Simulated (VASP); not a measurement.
# NaLiICl (P4/mmm) in VASP: notebook, part 2 of 2

VASP 6.6.1.

**4. Single point, PBEsol (strain +0.000 along x and y, -0.080 along z)**

Contents of INCAR:

```
SYSTEM = NaLiICl
ALGO = Normal ; EDIFF = 1E-6
ENCUT = 520 ; GGA = PS
ISIF = 2 ; ISMEAR = 0
LASPH = .TRUE. ; LCHARG = .FALSE.
LREAL = .FALSE. ; LWAVE = .FALSE.
NBANDS = 20 ; NELM = 60
PREC = Accurate ; SIGMA = 0.05
```

Contents of KPOINTS:

```
k-points
0
G
  6 6 4
  0 0 0
```

Contents of POSCAR:

```
NaLiICl
1.0
    4.0916360000      0.0000000000      0.0000000000
    0.0000000000      4.0916360000      0.0000000000
    0.0000000000      0.0000000000      5.7181164800
Na Li I Cl
1 1 1 1
Direct
    0.5000000000      0.5000000000      0.5000000000
    0.0000000000      0.0000000000      0.0000000000
    0.5000000000      0.5000000000      0.0000000000
    0.0000000000      0.0000000000      0.5000000000
```

Potentials or basis: VASP PAW PBE potentials, release 64 (Na_pv, Li_sv, I, Cl).

Started as:

```sh
cat potpaw_PBE.64/Na_pv/POTCAR potpaw_PBE.64/Li_sv/POTCAR potpaw_PBE.64/I/POTCAR potpaw_PBE.64/Cl/POTCAR > POTCAR
mpirun -np 1 vasp_std > vasp.out
```

OUTCAR:

```text
SYSTEM = NaLiICl
   EDIFF = 1E-6
   ENCUT = 520
   GGA = PS
   ISIF = 2
   ISMEAR = 0
   LASPH = .TRUE.
   LREAL = .FALSE.
   NELM = 60
   PREC = Accurate

 ion  position               nearest neighbor table
   1  0.500  0.500  0.500-   3 2.86   3 2.86
   2  0.000  0.000  0.000-   3 2.89   3 2.89   3 2.89   3 2.89
   3  0.500  0.500  0.000-   1 2.86   1 2.86   2 2.89   2 2.89   2 2.89   2 2.89
   4  0.000  0.000  0.500-

  LATTYP: Found a simple tetragonal cell.
 ALAT       =     4.0916360000
 C/A-ratio  =     1.3975134836

[... 741 lines left out ...]
     20      11.7620      0.00000

 [... further k-points ...]
[... 5 lines left out ...]
  --------------------------------------------------------------------------------------
  -------------------------------------------------------------------------------------
  Total       -0.1462204     -0.1462204      1.7500257      0.0000000      0.0000000      0.0000000
  in kB       -2.4472120     -2.4472120     29.2892354      0.0000000      0.0000000      0.0000000
  external PRESSURE =       8.1316038 kB  Pullay stress =       0.0000000 kB

 VOLUME and BASIS-vectors are now :
 -----------------------------------------------------------------------------
  energy-cutoff  :      520.00
  volume of cell :       95.73
      direct lattice vectors                 reciprocal lattice vectors
     4.091636000  0.000000000  0.000000000     0.244401017  0.000000000  0.000000000
     0.000000000  4.091636000  0.000000000     0.000000000  0.244401017  0.000000000
     0.000000000  0.000000000  5.718116480     0.000000000  0.000000000  0.174882761

 POSITION                                       TOTAL-FORCE (eV/Angst)
 -----------------------------------------------------------------------------------
      2.04582      2.04582      2.85906         0.000000      0.000000      0.000000
      0.00000      0.00000      0.00000         0.000000      0.000000      0.000000
      2.04582      2.04582      0.00000         0.000000      0.000000      0.000000
      0.00000      0.00000      2.85906         0.000000      0.000000      0.000000
 -----------------------------------------------------------------------------------
    total drift:                                0.000000      0.000000      0.000000

  FREE ENERGIE OF THE ION-ELECTRON SYSTEM (eV)
  ---------------------------------------------------
  free  energy   TOTEN  =       -12.9074840715 eV

  energy  without entropy=      -12.9074840715  energy(sigma->0) =      -12.90748407
```

stdout:

```text
POSCAR found type information on POSCAR NaLiI Cl
 POSCAR found :  4 types and       4 ions
 scaLAPACK will be used
 -----------------------------------------------------------------------------
|                                                                             |
|                                                                             |
|     You enforced a specific xc type in the INCAR file but a different       |
|     I HOPE YOU KNOW WHAT YOU ARE DOING!                                     |
|                                                                             |
 -----------------------------------------------------------------------------

 LDA part: xc-table for (Slater+PW92), standard interpolation
 POSCAR, INCAR and KPOINTS ok, starting setup
 FFT: planning ... GRIDC
 FFT: planning ... GRID_SOFT
 FFT: planning ... GRID
 WAVECAR not read
 entering main loop
```

Run time: 49 s. Hardware: 1 thread of Intel Xeon 6975P-C, shared host; peak memory 0.23 GiB.

What came out:

```yaml
Free_energy: -12.9075 eV
Band_gap_on_the_k_mesh: 4.41 eV (least direct gap 4.58 eV)
```

Caveat: the cell differs from its parent crystal (strain +0.000 along x and y, -0.080 along z); the cutoff is under 1.25 times the usual one of these potentials, so pressure, stress and relaxed cells hold a basis-set (Pulay) error; the PAW data sets were made with another functional, which shifts forces and pressure a little; spin-orbit coupling is left out, which moves the levels of the heavy elements.

**5. Single point, PBEsol (strain -0.040 along x and y, +0.000 along z)**

Contents of INCAR:

```
SYSTEM = NaLiICl
PREC = Accurate ; ENCUT = 520
EDIFF = 1E-6 ; ISMEAR = 0
SIGMA = 0.05 ; LREAL = .FALSE.
LASPH = .TRUE. ; NELM = 60
ALGO = Normal ; ISIF = 2
LWAVE = .FALSE. ; LCHARG = .TRUE.
GGA = PS ; LELF = .TRUE.
LVHAR = .TRUE. ; NBANDS = 20
```

Contents of KPOINTS:

```
Automatic mesh
0
G
  6 6 4
  0 0 0
```

Contents of POSCAR:

```
NaLiICl
1.0
    3.9279705600      0.0000000000      0.0000000000
    0.0000000000      3.9279705600      0.0000000000
    0.0000000000      0.0000000000      6.2153440000
Na Li I Cl
1 1 1 1
Direct
    0.5000000000      0.5000000000      0.5000000000
    0.0000000000      0.0000000000      0.0000000000
    0.5000000000      0.5000000000      0.0000000000
    0.0000000000      0.0000000000      0.5000000000
```

Potentials or basis: VASP PAW PBE potentials, release 64 (Na_pv, Li_sv, I, Cl).

Started as:

```sh
cat potpaw_PBE.64/Na_pv/POTCAR potpaw_PBE.64/Li_sv/POTCAR potpaw_PBE.64/I/POTCAR potpaw_PBE.64/Cl/POTCAR > POTCAR
mpirun -np 1 vasp_std > vasp.out
```

OUTCAR:

```text
SYSTEM = NaLiICl
   PREC = Accurate
   ENCUT = 520
   EDIFF = 1E-6
   ISMEAR = 0
   LREAL = .FALSE.
   LASPH = .TRUE.
   NELM = 60
   ISIF = 2
   GGA = PS

 ion  position               nearest neighbor table
   1  0.500  0.500  0.500-   3 3.11   3 3.11
   2  0.000  0.000  0.000-   3 2.78   3 2.78   3 2.78   3 2.78
   3  0.500  0.500  0.000-   2 2.78   2 2.78   2 2.78   2 2.78   1 3.11   1 3.11
   4  0.000  0.000  0.500-

  LATTYP: Found a simple tetragonal cell.
 ALAT       =     3.9279705600
 C/A-ratio  =     1.5823295784

  Lattice vectors:

 A1 = (   3.9279705600,   0.0000000000,   0.0000000000)
 A2 = (   0.0000000000,   3.9279705600,   0.0000000000)
 A3 = (   0.0000000000,   0.0000000000,   6.2153440000)

Analysis of symmetry for initial positions (statically):
=====================================================================
 Subroutine PRICEL returns:
 Original cell was already a primitive cell.

 Routine SETGRP: Setting up the symmetry group for a
 simple tetragonal supercell.

 Subroutine GETGRP returns: Found 16 space group operations
 (whereof 16 operations were pure point group operations)
 out of a pool of 16 trial point group operations.

The static configuration has the point symmetry D_4h.

Analysis of symmetry for dynamics (positions and initial velocities):
=====================================================================
 Subroutine PRICEL returns:
 Original cell was already a primitive cell.

 Routine SETGRP: Setting up the symmetry group for a
 simple tetragonal supercell.

 Subroutine GETGRP returns: Found 16 space group operations
 (whereof 16 operations were pure point group operations)
 out of a pool of 16 trial point group operations.

The dynamic configuration has the point symmetry D_4h.

 Subroutine INISYM returns: Found 16 space group operations
 (whereof 16 operations are pure point group operations),
 and found     1 'primitive' translations

----------------------------------------------------------------------------------------
[... 113 lines left out ...]
   EFERMI_NEDOS =   21; number of points for ismear=-14 and -15
   IALGO  =     38    algorithm
   IMIX   =      4    mixing-type and parameters
     AMIX     =   0.40;   BMIX     =  1.00
     AMIX_MAG =   1.60;   BMIX_MAG =  1.00
  volume/ion in A,a.u.               =      23.97       161.78
  Fermi-wavevector in a.u.,A,eV,Ry     =   1.031679  1.949591 14.481526  1.064362
  Thomas-Fermi vector in A             =   2.165839
   LORBIT       =      0    0 simple, 1 ext, 2 COOP (PROOUT), +10 PAW based schemes
   GGA     = PS    functional components
   LHFCALC =     F    Hartree Fock is set to
   AEXX    =    0.0000 exact exchange contribution
   IVDW    =     0    specifies the selected vdW correction
   LEPSILON=     F    determine dielectric tensor
   LRPA    =     F    only Hartree local field effects (RPA)
 non-spin polarized calculation
 Gauss-broadening in eV      SIGMA  =   0.05
  energy-cutoff  :      520.00
  volume of cell :       95.90
 maximum number of plane-waves:      2615
 NGX is ok and might be reduce to    30
   NGX = 15   NGY = 15   NGZ = 23

 number of electron      24.0000004 magnetization

 Free energy of the ion-electron system (eV)
  ---------------------------------------------------
  ext. energy  EPLUGINS =         0.00000000
  ---------------------------------------------------
  free energy    TOTEN  =       -12.92816233 eV

  energy without entropy =      -12.92816233  energy(sigma->0) =      -12.92816233

 E-fermi :   1.7394     XC(G=0):  -8.4346

 val. band max:        1.4465954601   @ k =   0.5000   0.0000   0.5000
 cond. band min:       5.6061394189   @ k =   0.0000   0.0000   0.0000
 fundamental gap:      4.1595439588
 Fermi energy:         1.7394390884

 k-point     1 :       0.0000    0.0000    0.0000
  band No.  band energies     occupation
      1     -43.0449      2.00000
      2     -20.3253      2.00000
      3     -20.2742      2.00000
      4     -20.2742      2.00000
      5     -11.9331      2.00000
      6     -10.2332      2.00000
[... 541 lines left out ...]
     19      11.3237      0.00000
     20      11.6879      0.00000

 [... further k-points ...]
[... 5 lines left out ...]
  --------------------------------------------------------------------------------------
  -------------------------------------------------------------------------------------
  Total        1.0486961      1.0486961     -0.1959389      0.0000000      0.0000000      0.0000000
  in kB       17.5209885     17.5209885     -3.2736307      0.0000000      0.0000000      0.0000000
  external PRESSURE =      10.5894488 kB  Pullay stress =       0.0000000 kB

 VOLUME and BASIS-vectors are now :
 -----------------------------------------------------------------------------
  energy-cutoff  :      520.00
  volume of cell :       95.90
      direct lattice vectors                 reciprocal lattice vectors
     3.927970560  0.000000000  0.000000000     0.254584393  0.000000000  0.000000000
     0.000000000  3.927970560  0.000000000     0.000000000  0.254584393  0.000000000
     0.000000000  0.000000000  6.215344000     0.000000000  0.000000000  0.160892140

 POSITION                                       TOTAL-FORCE (eV/Angst)
 -----------------------------------------------------------------------------------
      1.96399      1.96399      3.10767         0.000000      0.000000      0.000000
      0.00000      0.00000      0.00000         0.000000      0.000000      0.000000
      1.96399      1.96399      0.00000         0.000000      0.000000      0.000000
      0.00000      0.00000      3.10767         0.000000      0.000000      0.000000
 -----------------------------------------------------------------------------------
    total drift:                                0.000000      0.000000      0.000000

  FREE ENERGIE OF THE ION-ELECTRON SYSTEM (eV)
  ---------------------------------------------------
  free  energy   TOTEN  =       -12.9281623306 eV

  energy  without entropy=      -12.9281623306  energy(sigma->0) =      -12.92816233
```

stdout:

```text
POSCAR found type information on POSCAR NaLiI Cl
 POSCAR found :  4 types and       4 ions
 scaLAPACK will be used
 -----------------------------------------------------------------------------
|                                                                             |
|                                                                             |
|     You enforced a specific xc type in the INCAR file but a different       |
|     I HOPE YOU KNOW WHAT YOU ARE DOING!                                     |
|                                                                             |
 -----------------------------------------------------------------------------

 LDA part: xc-table for (Slater+PW92), standard interpolation
 POSCAR, INCAR and KPOINTS ok, starting setup
 FFT: planning ... GRIDC
 FFT: planning ... GRID_SOFT
 FFT: planning ... GRID
 WAVECAR not read
 entering main loop
```

Wall time 56 s (1 thread of Intel Xeon 6975P-C, shared host); peak memory 0.23 GiB.

What came out:

* Free energy: -12.9282 eV
* Band gap on the k mesh: 4.16 eV (least direct gap 4.43 eV)

Levels at points of the mesh, in eV from the valence-band top:
```
           k point  band 8  band 9  band 10  band 11  band 12  band 13  band 14  band 15  band 16  band 17
(0.00, 0.00, 0.00)   -1.33   -1.33    -0.47    -0.43    -0.43     4.16     5.52     6.03     8.86     9.02
(0.50, 0.00, 0.00)   -2.49   -1.79    -1.40    -1.15     0.00     5.85     6.09     6.97     7.30     7.38
(0.50, 0.50, 0.00)   -3.04   -1.82    -1.82    -1.51    -0.89     4.57     5.87     5.87     6.06     8.79
(0.00, 0.00, 0.50)   -1.83   -1.21    -1.21    -0.60    -0.60     5.86     6.31     6.37     7.54     7.75
(0.50, 0.00, 0.50)   -2.93   -1.15    -1.12    -0.81     0.00     4.43     5.47     6.78     7.19     8.41
(0.50, 0.50, 0.50)   -2.80   -2.19    -2.19    -1.53    -1.07     5.38     6.99     7.17     7.17     7.83
```

Caveat: the cell differs from its parent crystal (strain -0.040 along x and y, +0.000 along z); the cutoff is under 1.25 times the usual one of these potentials, so pressure, stress and relaxed cells hold a basis-set (Pulay) error; the PAW data sets were made with another functional, which shifts forces and pressure a little; spin-orbit coupling is left out, which moves the levels of the heavy elements. A k mesh can miss the band edges.

**6. Summary**

```csv
cell,gap on the mesh (eV)
"a = 3.928, b = 3.928, c = 5.967 Å, 4 atoms",4.36
"a = 3.764, b = 3.764, c = 6.713 Å, 4 atoms",3.86
"a = 4.092, b = 4.092, c = 5.718 Å, 4 atoms",4.41
"a = 3.928, b = 3.928, c = 6.215 Å, 4 atoms",4.16
```

Alike in all rows: task single point; level PBEsol; potentials or basis VASP PAW PBE potentials, release 64 (Na_pv, Li_sv, I, Cl); no spin polarisation; k mesh 6 × 6 × 4; cutoff (eV) 520; smearing gaussian 0.05 eV.

Caveats: the cutoff is under 1.25 times the usual one of these potentials, so pressure, stress and relaxed cells hold a basis-set (Pulay) error; the PAW data sets were made with another functional, which shifts forces and pressure a little; spin-orbit coupling is left out, which moves the levels of the heavy elements.

Absolute energies hang on the potentials; compare differences alone.
